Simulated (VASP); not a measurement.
# YCu5 (P6/mmm) in VASP: a series of runs, part 2 of 2

VASP 6.6.1. The steps go on from the part before.

### Step 3. Single point, PBEsol (12.98 Å³/atom)

This run uses another cell than the first one, of 12.98 Å³/atom.

INCAR

```
SYSTEM = YCu5
PREC = Accurate
ENCUT = 520
EDIFF = 1E-7
ISMEAR = 0
SIGMA = 0.1
LREAL = .False.
LASPH = .True.
NELM = 80
ALGO = Fast
ISIF = 2
LWAVE = .False.
LCHARG = .True.
GGA = PS
LELF = .True.
LVHAR = .True.
NBANDS = 42
```

KPOINTS

```
regular mesh
0
Gamma
  12 12 10
  0 0 0
```

POSCAR

```
YCu5
1.0
    4.7892683453      0.0000000000      0.0000000000
   -2.3946341727      4.1476280526      0.0000000000
    0.0000000000      0.0000000000      3.9220601675
Y Cu
1 5
Direct
    0.0000000000      0.0000000000      0.0000000000
    0.5000000000      0.0000000000      0.5000000000
    0.5000000000      0.5000000000      0.5000000000
    0.0000000000      0.5000000000      0.5000000000
    0.3333333333      0.6666666667      0.0000000000
    0.6666666667      0.3333333333      0.0000000000
```

Potentials or basis: VASP PAW PBE potentials, release 64 (Y_sv, Cu).

Launch:

```sh
> cat potpaw_PBE.64/Y_sv/POTCAR potpaw_PBE.64/Cu/POTCAR > POTCAR
> mpirun -np 1 vasp_std > vasp.out
```

It took 5.8 min on 1 thread of Intel Xeon 6975P-C (Granite Rapids), shared host; peak memory 0.45 GiB.

Results (log left out):

* Free energy: -29.1475 eV
* Pressure: 15.3 GPa
* Band gap on the k mesh: zero (bands 33 and 34 overlap by 1.74 eV)

Stress tensor (GPa, compression positive):
```
15.29  0.00  0.00
 0.00 15.29  0.00
 0.00  0.00 15.45
```

Levels at points of the mesh, in eV from the Fermi level:
```tsv
k point	band 29	band 30	band 31	band 32	band 33	band 34	band 35	band 36	band 37	band 38
(0.00, 0.00, 0.00)	-1.90	-1.79	-0.39	-0.01	-0.01	0.13	0.94	1.54	1.54	3.55
(0.50, 0.00, 0.00)	-2.68	-2.61	-1.90	-1.02	0.06	0.80	1.68	2.15	3.21	4.73
(0.00, 0.00, 0.50)	-1.88	-1.88	-1.79	-1.02	-1.02	-0.34	-0.05	-0.05	4.54	4.89
(0.50, 0.00, 0.50)	-2.43	-1.95	-1.87	-1.81	-1.42	0.67	1.16	1.17	2.75	2.89
```

Caveat: the cell stands under pressure; the PAW data sets were made with another functional, which shifts forces and pressure a little.

### Step 4. Single point, PBEsol (13.41 Å³/atom)

This run uses another cell than the first one, of 13.41 Å³/atom.

INCAR, as its differences from that of step 3:

```diff
@@ -3,3 +3,3 @@
 ENCUT = 520
-EDIFF = 1E-7
+EDIFF = 1E-6
 ISMEAR = 0
@@ -8,3 +8,3 @@
 LASPH = .True.
-NELM = 80
+NELM = 100
 ALGO = Fast
```

KPOINTS

```
Automatic mesh
0
Gamma
  12 12 10
  0 0 0
```

POSCAR, as its differences from that of step 3:

```diff
@@ -2,5 +2,5 @@
 1.0
-    4.7892683453      0.0000000000      0.0000000000
-   -2.3946341727      4.1476280526      0.0000000000
-    0.0000000000      0.0000000000      3.9220601675
+    4.8460553667      0.0000000000      0.0000000000
+   -2.4230276834      4.1968070557      0.0000000000
+    0.0000000000      0.0000000000      3.9569659456
 Y Cu
```

Launch:

```sh
> cat potpaw_PBE.64/Y_sv/POTCAR potpaw_PBE.64/Cu/POTCAR > POTCAR
> mpirun -np 1 vasp_std > vasp.out
```

It took 4.3 min on 1 thread of Intel Xeon 6975P-C (Granite Rapids), shared host; peak memory 0.45 GiB.

Results (log left out):

```yaml
Free_energy: -29.3470 eV
Pressure: 9.5 GPa
Band_gap_on_the_k_mesh: zero (bands 33 and 34 overlap by 1.74 eV)
```

Stress tensor (GPa, compression positive):
```
9.44 0.00 0.00
0.00 9.44 0.00
0.00 0.00 9.60
```

Levels at points of the mesh, in eV from the Fermi level:
| k point | band 29 | band 30 | band 31 | band 32 | band 33 | band 34 | band 35 | band 36 | band 37 | band 38 |
| --- | --- | --- | --- | --- | --- | --- | --- | --- | --- | --- |
| (0.00, 0.00, 0.00) | -1.85 | -1.75 | -0.40 | -0.01 | -0.01 | 0.20 | 0.91 | 1.50 | 1.50 | 3.46 |
| (0.50, 0.00, 0.00) | -2.59 | -2.54 | -1.85 | -0.99 | 0.02 | 0.82 | 1.64 | 2.11 | 3.13 | 4.66 |
| (0.00, 0.00, 0.50) | -1.84 | -1.84 | -1.75 | -0.94 | -0.94 | -0.29 | -0.01 | -0.01 | 4.42 | 4.71 |
| (0.50, 0.00, 0.50) | -2.36 | -1.90 | -1.83 | -1.77 | -1.39 | 0.65 | 1.12 | 1.14 | 2.66 | 2.82 |

Caveat: the cell stands under pressure; the PAW data sets were made with another functional, which shifts forces and pressure a little.

### Step 5. Single point, PBEsol (13.41 Å³/atom)

This run uses another cell than the first one, of 13.41 Å³/atom.

INCAR is that of step 4.

KPOINTS is that of step 4.

POSCAR, as its differences from that of step 4:

```diff
@@ -2,5 +2,5 @@
 1.0
-    4.8460553667      0.0000000000      0.0000000000
-   -2.4230276834      4.1968070557      0.0000000000
-    0.0000000000      0.0000000000      3.9569659456
+    4.8460553772      0.0000000000      0.0000000000
+   -2.4230276886      4.1968070648      0.0000000000
+    0.0000000000      0.0000000000      3.9569659308
 Y Cu
```

Launch:

```sh
> cat potpaw_PBE.64/Y_sv/POTCAR potpaw_PBE.64/Cu/POTCAR > POTCAR
> mpirun -np 1 vasp_std > vasp.out
```

It took 4.8 min on 1 thread of Intel Xeon 6975P-C (Granite Rapids), shared host; peak memory 0.44 GiB.

Results (log left out):

- Free energy: -29.3470 eV
- Pressure: 9.5 GPa
- Band gap on the k mesh: zero (bands 33 and 34 overlap by 1.74 eV)

Stress tensor (GPa, compression positive):
```
9.44 0.00 0.00
0.00 9.44 0.00
0.00 0.00 9.60
```

Levels at points of the mesh, in eV from the Fermi level:
| k point | band 31 | band 32 | band 33 | band 34 | band 35 | band 36 |
| --- | --- | --- | --- | --- | --- | --- |
| (0.00, 0.00, 0.00) | -0.40 | -0.01 | -0.01 | 0.20 | 0.91 | 1.50 |
| (0.50, 0.00, 0.00) | -1.85 | -0.99 | 0.02 | 0.82 | 1.64 | 2.11 |
| (0.00, 0.00, 0.50) | -1.75 | -0.94 | -0.94 | -0.29 | -0.01 | -0.01 |
| (0.50, 0.00, 0.50) | -1.83 | -1.77 | -1.39 | 0.65 | 1.12 | 1.14 |

Caveat: the cell stands under pressure; the PAW data sets were made with another functional, which shifts forces and pressure a little.

### Step 6. Single point, PBEsol (13.84 Å³/atom)

This run uses another cell than the first one, of 13.84 Å³/atom.

INCAR

```
SYSTEM = YCu5
ALGO = Fast
EDIFF = 1E-7
ENCUT = 520
GGA = PS
ISIF = 2
ISMEAR = 0
LASPH = .True.
LCHARG = .True.
LELF = .True.
LREAL = .False.
LVHAR = .True.
LWAVE = .False.
NBANDS = 42
NELM = 80
PREC = Accurate
SIGMA = 0.1
```

KPOINTS

```
k-points
0
Gamma
  12 12 10
  0 0 0
```

POSCAR, as its differences from that of step 5:

```diff
@@ -2,5 +2,5 @@
 1.0
-    4.8460553772      0.0000000000      0.0000000000
-   -2.4230276886      4.1968070648      0.0000000000
-    0.0000000000      0.0000000000      3.9569659308
+    4.9019538434      0.0000000000      0.0000000000
+   -2.4509769217      4.2452165566      0.0000000000
+    0.0000000000      0.0000000000      3.9906579213
 Y Cu
```

Potentials or basis: VASP PAW PBE potentials, release 64 (Y_sv, Cu).

Launch:

```sh
> cat potpaw_PBE.64/Y_sv/POTCAR potpaw_PBE.64/Cu/POTCAR > POTCAR
> mpirun -np 1 vasp_std > vasp.out
```

Wall time 6.7 min (1 thread of Intel Xeon 6975P-C (Granite Rapids), shared host); peak memory 0.46 GiB.

It converged, with:

* Free energy: -29.4606 eV
* Pressure: 4.6 GPa
* Band gap on the k mesh: zero (bands 33 and 34 overlap by 1.73 eV)

Stress tensor (GPa, compression positive):
```
4.57 0.00 0.00
0.00 4.57 0.00
0.00 0.00 4.71
```

Levels at points of the mesh, in eV from the Fermi level:
| k point | band 29 | band 30 | band 31 | band 32 | band 33 | band 34 | band 35 | band 36 | band 37 | band 38 |
| --- | --- | --- | --- | --- | --- | --- | --- | --- | --- | --- |
| (0.00, 0.00, 0.00) | -1.81 | -1.72 | -0.41 | -0.01 | -0.01 | 0.26 | 0.89 | 1.47 | 1.47 | 3.37 |
| (0.50, 0.00, 0.00) | -2.51 | -2.46 | -1.80 | -0.96 | -0.02 | 0.84 | 1.61 | 2.06 | 3.06 | 4.59 |
| (0.00, 0.00, 0.50) | -1.80 | -1.80 | -1.72 | -0.87 | -0.87 | -0.24 | 0.02 | 0.02 | 4.31 | 4.54 |
| (0.50, 0.00, 0.50) | -2.30 | -1.85 | -1.79 | -1.74 | -1.36 | 0.63 | 1.09 | 1.12 | 2.57 | 2.75 |

Caveat: the cell stands under pressure; the PAW data sets were made with another functional, which shifts forces and pressure a little.

### Step 7. Single point, PBEsol

This run uses another cell than the first one, of 14.27 Å³/atom.

INCAR

```
SYSTEM = YCu5
PREC     = Accurate       ! precision mode
ENCUT    = 520            ! plane-wave cutoff, eV
EDIFF    = 1E-7           ! SCF threshold, eV
ISMEAR   = 0              ! smearing method
SIGMA    = 0.1            ! smearing width, eV
LREAL    = .FALSE.        ! projectors in reciprocal space
LASPH    = .TRUE.         ! aspherical terms in the spheres
NELM     = 60             ! most SCF steps
ALGO     = Fast           ! electronic algorithm
ISIF     = 2              ! what is computed and relaxed
LWAVE    = .FALSE.        ! write WAVECAR
LCHARG   = .TRUE.         ! write CHGCAR
GGA      = PS             ! functional
LELF     = .TRUE.         ! ELF
LVHAR    = .TRUE.       
NBANDS   = 42             ! bands
```

KPOINTS

```
Automatic mesh
0
G
  12 12 10
  0 0 0
```

POSCAR, as its differences from that of step 6:

```diff
@@ -2,5 +2,5 @@
 1.0
-    4.9019538434      0.0000000000      0.0000000000
-   -2.4509769217      4.2452165566      0.0000000000
-    0.0000000000      0.0000000000      3.9906579213
+    4.9564739859      0.0000000000      0.0000000000
+   -2.4782369929      4.2924323850      0.0000000000
+    0.0000000000      0.0000000000      4.0240701266
 Y Cu
```

Launch:

```sh
> cat potpaw_PBE.64/Y_sv/POTCAR potpaw_PBE.64/Cu/POTCAR > POTCAR
> mpirun -np 1 vasp_std > vasp.out
```

Run time: 8.3 min. Hardware: 1 thread of Intel Xeon 6975P-C (Granite Rapids), shared host; peak memory 0.48 GiB.

It converged, with:

```
Free energy            : -29.5019 eV
Pressure               : 0.5 GPa
Band gap on the k mesh : zero (bands 33 and 34 overlap by 1.73 eV)
```

Stress tensor (GPa, compression positive):
```
0.47 0.00 0.00
0.00 0.47 0.00
0.00 0.00 0.55
```

Levels at points of the mesh, in eV from the Fermi level:
```csv
k point,band 30,band 31,band 32,band 33,band 34,band 35,band 36,band 37
"(0.00, 0.00, 0.00)",-1.69,-0.42,-0.02,-0.02,0.32,0.87,1.44,1.44
"(0.50, 0.00, 0.00)",-2.40,-1.76,-0.94,-0.06,0.86,1.57,2.01,2.99
"(0.00, 0.00, 0.50)",-1.76,-1.69,-0.81,-0.81,-0.20,0.05,0.05,4.20
"(0.50, 0.00, 0.50)",-1.80,-1.75,-1.70,-1.33,0.61,1.06,1.10,2.48
```

Caveat: the PAW data sets were made with another functional, which shifts forces and pressure a little.

### Step 8. Summary

```csv
cell,further INCAR settings,gap on the mesh (eV),pressure (GPa)
"a = 4.731, b = 4.731, c = 3.886 Å, angles 90.0, 90.0, 120.0°, 6 atoms",ALGO = Fast; EDIFF = 1e-07; NBANDS = 42,none,22.3
"a = 4.789, b = 4.789, c = 3.922 Å, angles 90.0, 90.0, 120.0°, 6 atoms",ALGO = Fast; EDIFF = 1e-07; NBANDS = 42,none,15.3
"a = 4.846, b = 4.846, c = 3.957 Å, angles 90.0, 90.0, 120.0°, 6 atoms",ALGO = Fast; EDIFF = 1e-06; NBANDS = 42,none,9.5
"a = 4.902, b = 4.902, c = 3.991 Å, angles 90.0, 90.0, 120.0°, 6 atoms",ALGO = Fast; EDIFF = 1e-07; NBANDS = 42,none,4.6
"a = 4.956, b = 4.956, c = 4.024 Å, angles 90.0, 90.0, 120.0°, 6 atoms",ALGO = Fast; EDIFF = 1e-07; NBANDS = 42,none,0.5
```

Alike in all rows: task single point; level PBEsol; potentials or basis VASP PAW PBE potentials, release 64 (Y_sv, Cu); no spin polarisation; k mesh 12 × 12 × 10; cutoff (eV) 520; smearing gaussian 0.1 eV.

Caveats: the PAW data sets were made with another functional, which shifts forces and pressure a little; the cell stands under pressure (at least some runs).

Total energies depend on the potentials used, so only differences within one code and one set of settings carry meaning.
